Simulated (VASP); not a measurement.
# CrMoO4 (Cmmm) in VASP: single point with PBEsol

Aim: the single point of CrMoO4 with PBEsol.

All numbers are computed with VASP 6.6.1; they aren't measurements. Logs are shortened: lines on timing, memory, paths and dates and some standing lists are left out, and cuts for length are marked.

## Step 1: The cell of the first run

The structure is orthorhombic, space group Cmmm (No. 65). Conventional cell: a = 6.445 Å, b = 6.665 Å, c = 2.912 Å, α = 90.00°, β = 90.00°, γ = 90.00°. Cr (site symmetry mmm) has 6 O at 1.96 Å within 2.6 Å. Within 2.5 Å of Mo (site symmetry mmm) lie 6 O at 1.91 to 2.00 Å. Within 2.5 Å of O (site symmetry 2mm) lie 1 Mo at 1.91 Å and 2 Cr at 1.96 Å. O (site symmetry m2m) has 1 Cr at 1.96 Å and 2 Mo at 2.00 Å within 2.6 Å.

## Step 2: Single point, PBEsol

Contents of INCAR:

```
  PREC = Accurate
  ENCUT = 520
  EDIFF = 1E-6
  ISMEAR = 0
  SIGMA = 0.1
  LREAL = False
  LASPH = True
  NELM = 100
  ALGO = Normal
  ISIF = 2
  LWAVE = False
  LCHARG = True
  GGA = PS
  LELF = True
  LVHAR = True
  NBANDS = 34
```

Contents of KPOINTS:

```
Automatic mesh
0
Gamma
  8 8 12
```

Contents of POSCAR:

```
CrMoO4
1.0
    3.2227301523     -3.3324536903      0.0000000000
    3.2227301523      3.3324536903      0.0000000000
    0.0000000000      0.0000000000      2.9124478900
Cr Mo O
1 1 4
Direct
    0.0000000000      0.0000000000      0.0000000000
    0.5000000000      0.5000000000      0.5000000000
    0.2041477900      0.2041477900      0.5000000000
    0.7958522100      0.7958522100      0.5000000000
    0.2947929800      0.7052070200      0.0000000000
    0.7052070200      0.2947929800      0.0000000000
```

Potentials or basis: VASP PAW PBE potentials, release 64 (Cr_pv, Mo_sv, O).

Run with:

```
> cat potpaw_PBE.64/Cr_pv/POTCAR potpaw_PBE.64/Mo_sv/POTCAR potpaw_PBE.64/O/POTCAR > POTCAR
> mpirun -np 1 vasp_std > vasp.out
```

OUTCAR:

```text
PREC = Accurate
   ENCUT = 520
   EDIFF = 1E-6
   ISMEAR = 0
   LREAL = False
   LASPH = True
   NELM = 100
   ISIF = 2
   GGA = PS

 ion  position               nearest neighbor table
   1  0.000  0.000  0.000-   3 1.96   4 1.96   3 1.96   4 1.96   5 1.96   6 1.96
   2  0.500  0.500  0.500-   3 1.91   4 1.91   5 2.00   6 2.00   5 2.00   6 2.00
   3  0.204  0.204  0.500-   2 1.91   1 1.96   1 1.96
   4  0.796  0.796  0.500-   2 1.91   1 1.96   1 1.96
   5  0.295  0.705  0.000-   1 1.96   2 2.00   2 2.00
   6  0.705  0.295  0.000-   1 1.96   2 2.00   2 2.00

  LATTYP: Found a base centered orthorhombic cell.
 ALAT       =     6.4454603046
 B/A-ratio  =     1.0340467656
 C/A-ratio  =     0.4518603408

  Lattice vectors:

 A1 = (   3.2227301523,  -3.3324536903,   0.0000000000)
 A2 = (   3.2227301523,   3.3324536903,   0.0000000000)
 A3 = (   0.0000000000,   0.0000000000,   2.9124478900)

Analysis of symmetry for initial positions (statically):
=====================================================================
 Subroutine PRICEL returns:
 Original cell was already a primitive cell.

 Routine SETGRP: Setting up the symmetry group for a
 base centered orthorhombic supercell.

 Subroutine GETGRP returns: Found  8 space group operations
 (whereof  8 operations were pure point group operations)
 out of a pool of  8 trial point group operations.

The static configuration has the point symmetry D_2h.

Analysis of symmetry for dynamics (positions and initial velocities):
=====================================================================
 Subroutine PRICEL returns:
 Original cell was already a primitive cell.

 Routine SETGRP: Setting up the symmetry group for a
 base centered orthorhombic supercell.

 Subroutine GETGRP returns: Found  8 space group operations
 (whereof  8 operations were pure point group operations)
 out of a pool of  8 trial point group operations.

The dynamic configuration has the point symmetry D_2h.

 Subroutine INISYM returns: Found  8 space group operations
 (whereof  8 operations are pure point group operations),
 and found     1 'primitive' translations

----------------------------------------------------------------------------------------

                                     Primitive cell

  volume of cell :      62.5570

  direct lattice vectors                    reciprocal lattice vectors
     3.222730152 -3.332453690  0.000000000     0.155147957 -0.150039594  0.000000000
     3.222730152  3.332453690  0.000000000     0.155147957  0.150039594  0.000000000
     0.000000000  0.000000000  2.912447890     0.000000000  0.000000000  0.343353783

  length of vectors
     4.635864238  4.635864238  2.912447890     0.215830416  0.215830416  0.343353783

  position of ions in fractional coordinates (direct lattice)
     0.000000000  0.000000000  0.000000000
     0.500000000  0.500000000  0.500000000
     0.204147790  0.204147790  0.500000000
     0.795852210  0.795852210  0.500000000
     0.294792980  0.705207020  0.000000000
     0.705207020  0.294792980  0.000000000

  ion indices of the primitive-cell ions
   primitive index   ion index
                 1           1
                 2           2
                 3           3
                 4           4
                 5           5
                 6           6

----------------------------------------------------------------------------------------

 KPOINTS: Automatic mesh

Automatic generation of k-mesh.
 Grid dimensions read from file:
 generate k-points for:    8    8   12

 Generating k-lattice:

  Cartesian coordinates                     Fractional coordinates (reciprocal lattice)
     0.019393495 -0.018754949  0.000000000     0.125000000  0.000000000  0.000000000
     0.019393495  0.018754949  0.000000000     0.000000000  0.125000000  0.000000000
     0.000000000  0.000000000  0.028612815     0.000000000  0.000000000  0.083333333

  Length of vectors
     0.026978802  0.026978802  0.028612815

  Shift w.r.t. Gamma in fractional coordinates (k-lattice)
     0.000000000  0.000000000  0.000000000

 Subroutine IBZKPT returns following result:
 ===========================================

 Found    147 irreducible k-points:

 Following reciprocal coordinates:
            Coordinates               Weight
  0.000000  0.000000  0.000000      1.000000
  0.125000  0.000000  0.000000      4.000000
  0.250000  0.000000  0.000000      4.000000
  0.375000  0.000000  0.000000      4.000000
  0.500000  0.000000  0.000000      2.000000
  0.125000  0.125000  0.000000      2.000000
[... 16 lines left out ...]
  0.125000  0.000000  0.083333      8.000000
  0.250000  0.000000  0.083333      8.000000
 [... further k-points ...]
   k-points           NKPTS =    147   k-points in BZ     NKDIM =    147   number of bands    NBANDS=     34
   number of dos      NEDOS =    301   number of ions     NIONS =      6
   total plane-waves  NPLWV =  31104
   dimension x,y,z NGX =    36 NGY =   36 NGZ =   24
   dimension x,y,z NGXF=    72 NGYF=   72 NGZF=   48
   ions per type =               1   1   4
   NGX,Y,Z   is equivalent  to a cutoff of  12.91, 12.91, 13.70 a.u.
   NGXF,Y,Z  is equivalent  to a cutoff of  25.82, 25.82, 27.40 a.u.
 SYSTEM =  unknown system
   PREC   = accura    normal or accurate (medium, high low for compatibility)
   ISTART =      0    job   : 0-new  1-cont  2-samecut
   ICHARG =      2    charge: 1-file 2-atom 10-const
   ISPIN  =      1    spin polarized calculation?
   LNONCOLLINEAR =      F non collinear calculations
   LSORBIT =      F    spin-orbit coupling
   LASPH  =      T    aspherical Exc in radial PAW
   ENCUT  =  520.0 eV  38.22 Ry    6.18 a.u.   8.62  8.62  5.42*2*pi/ulx,y,z
   NELM   =    100;   NELMIN=  2; NELMDL= -5     # of ELM steps
   EDIFF  = 0.1E-05   stopping-criterion for ELM
   LREAL  =      F    real-space projection
   EDIFFG = 0.1E-04   stopping-criterion for IOM
   NSW    =      0    number of steps for IOM
   IBRION =     -1    ionic relax: 0-MD 1-quasi-New 2-CG
   NFREE  =      0    steps in history (QN), initial steepest desc. (CG)
   ISIF   =      2    stress and relaxation
   ISYM   =      2    0-nonsym 1-usesym 2-fastsym
   POTIM  = 0.5000    time-step for ionic-motion
   TEBEG  =    0.0;   TEEND  =   0.0 temperature during run
   PSTRESS=    0.0 pullay stress
   NELECT =      50.0000    total number of electrons
   NUPDOWN=      -1.0000    fix difference up-down
   EMIN   =  10.00;   EMAX   =-10.00  energy-range for DOS
   EFERMI =   0.00;   METHOD = LEGACY
   ISMEAR =     0;   SIGMA  =   0.10  broadening in eV -4-tet -1-fermi 0-gaus
   EFERMI_NEDOS =   21; number of points for ismear=-14 and -15
   IALGO  =     38    algorithm
   IMIX   =      4    mixing-type and parameters
     AMIX     =   0.40;   BMIX     =  1.00
     AMIX_MAG =   1.60;   BMIX_MAG =  1.00
  volume/ion in A,a.u.               =      10.43        70.36
  Fermi-wavevector in a.u.,A,eV,Ry     =   1.519286  2.871033 31.405359  2.308229
  Thomas-Fermi vector in A             =   2.628292
   LORBIT       =      0    0 simple, 1 ext, 2 COOP (PROOUT), +10 PAW based schemes
   GGA     = PS    functional components
   LHFCALC =     F    Hartree Fock is set to
   AEXX    =    0.0000 exact exchange contribution
   IVDW    =     0    specifies the selected vdW correction
   LEPSILON=     F    determine dielectric tensor
   LRPA    =     F    only Hartree local field effects (RPA)
 non-spin polarized calculation
 Gauss-broadening in eV      SIGMA  =   0.10
  energy-cutoff  :      520.00
  volume of cell :       62.56
 maximum number of plane-waves:      1709
 NGX is ok and might be reduce to    36
   NGX = 17   NGY = 17   NGZ = 11

 number of electron      49.9999982 magnetization

 Free energy of the ion-electron system (eV)
  ---------------------------------------------------
  ext. energy  EPLUGINS =         0.00000000
  ---------------------------------------------------
  free energy    TOTEN  =       -53.95116462 eV

  energy without entropy =      -53.91935274  energy(sigma->0) =      -53.93525868

 E-fermi :   6.7407     XC(G=0): -12.0404

 val. band max:        6.7397860120   @ k =   0.3750   0.1250   0.0000
 cond. band min:       6.7421659789   @ k =   0.0000   0.0000   0.0833
 fundamental gap:      0.0023799669
 Fermi energy:         6.7406691371

 k-point     1 :       0.0000    0.0000    0.0000
  band No.  band energies     occupation
      1     -55.7235      2.00000
      2     -37.0947      2.00000
      3     -37.0236      2.00000
      4     -37.0071      2.00000
      5     -30.0592      2.00000
      6     -29.7766      2.00000
[... 26 lines left out ...]
     33      12.1559      0.00000
     34      13.0157      0.00000

 k-point     2 :       0.1250    0.0000    0.0000
  band No.  band energies     occupation
      1     -55.7235      2.00000
      2     -37.0947      2.00000
      3     -37.0235      2.00000
      4     -37.0071      2.00000
      5     -30.0596      2.00000
      6     -29.7769      2.00000
[... 26 lines left out ...]
     33      12.2842      0.00000
     34      13.1868      0.00000

 k-point     3 :       0.2500    0.0000    0.0000
  band No.  band energies     occupation
      1     -55.7235      2.00000
      2     -37.0947      2.00000
      3     -37.0236      2.00000
      4     -37.0071      2.00000
      5     -30.0606      2.00000
      6     -29.7776      2.00000
[... 26 lines left out ...]
     33      12.4333      0.00000
     34      13.0331      0.00000
[... 704 lines left out ...]
 k-point    23 :       0.1250    0.0000    0.0833
  band No.  band energies     occupation
      1     -55.7194      2.00000
      2     -37.1058      2.00000
      3     -37.0216      2.00000
      4     -37.0062      2.00000
      5     -30.0557      2.00000
      6     -29.7667      2.00000
[... 26 lines left out ...]
     33      12.5184      0.00000
     34      13.0911      0.00000

 k-point    24 :       0.2500    0.0000    0.0833
  band No.  band energies     occupation
      1     -55.7194      2.00000
      2     -37.1058      2.00000
      3     -37.0216      2.00000
      4     -37.0063      2.00000
      5     -30.0566      2.00000
      6     -29.7674      2.00000
[... 26 lines left out ...]
     33      12.5716      0.00000
     34      13.3089      0.00000

 [... further k-points ...]

------------------------ aborting loop because EDIFF is reached ----------------------------------------

  FORCE on cell =-STRESS in cart. coord.  units (eV):
  Direction    XX          YY          ZZ          XY          YZ          ZX
  --------------------------------------------------------------------------------------
  -------------------------------------------------------------------------------------
  Total        1.0407786     -3.3335056     -7.5377337      0.0000000      0.0000000      0.0000000
  in kB       26.6558599    -85.3759490   -193.0523740      0.0000000      0.0000000      0.0000000
  external PRESSURE =     -83.9241543 kB  Pullay stress =       0.0000000 kB

 VOLUME and BASIS-vectors are now :
 -----------------------------------------------------------------------------
  energy-cutoff  :      520.00
  volume of cell :       62.56
      direct lattice vectors                 reciprocal lattice vectors
     3.222730152 -3.332453690  0.000000000     0.155147957 -0.150039594  0.000000000
     3.222730152  3.332453690  0.000000000     0.155147957  0.150039594  0.000000000
     0.000000000  0.000000000  2.912447890     0.000000000  0.000000000  0.343353783

 POSITION                                       TOTAL-FORCE (eV/Angst)
 -----------------------------------------------------------------------------------
      0.00000      0.00000      0.00000         0.000000     -0.000000      0.000000
      3.22273      0.00000      1.45622         0.000000      0.000000      0.000000
      1.31583      0.00000      1.45622        -1.078491      0.000000      0.000000
      5.12963      0.00000      1.45622         1.078491      0.000000     -0.000000
      3.22273      1.36769      0.00000         0.000000      1.081878      0.000000
      3.22273     -1.36769      0.00000         0.000000     -1.081878     -0.000000
 -----------------------------------------------------------------------------------
    total drift:                                0.000000      0.000000      0.000000

  FREE ENERGIE OF THE ION-ELECTRON SYSTEM (eV)
  ---------------------------------------------------
  free  energy   TOTEN  =       -53.9511646167 eV

  energy  without entropy=      -53.9193527413  energy(sigma->0) =      -53.93525868
```

Wall time 2.7 min (1 thread of Intel Xeon Platinum 8488C (Sapphire Rapids), shared host); peak memory 0.38 GiB.

Results:

| Quantity | Value |
| --- | --- |
| Free energy | -53.9512 eV |
| Pressure | -8.4 GPa |
| Largest force | 1.082 eV/Å |
| Band gap on the k mesh | zero (bands 25 and 26 overlap by 0.75 eV) |

Forces on the atoms (eV/Å):
```
Cr   0.000  0.000  0.000
Mo   0.000  0.000  0.000
O   -1.078  0.000  0.000
O    1.078  0.000  0.000
O    0.000  1.082  0.000
O    0.000 -1.082  0.000
```

Stress tensor (GPa, compression positive):
```
  2.67   0.00   0.00
  0.00  -8.54   0.00
  0.00   0.00 -19.31
```

Caveat: the cell stands under tension; the PAW data sets were made with another functional, which shifts forces and pressure a little; the run has no spin polarisation; semilocal functionals often make such compounds metallic where correlation or magnetic order opens a gap, which also shifts bond lengths.
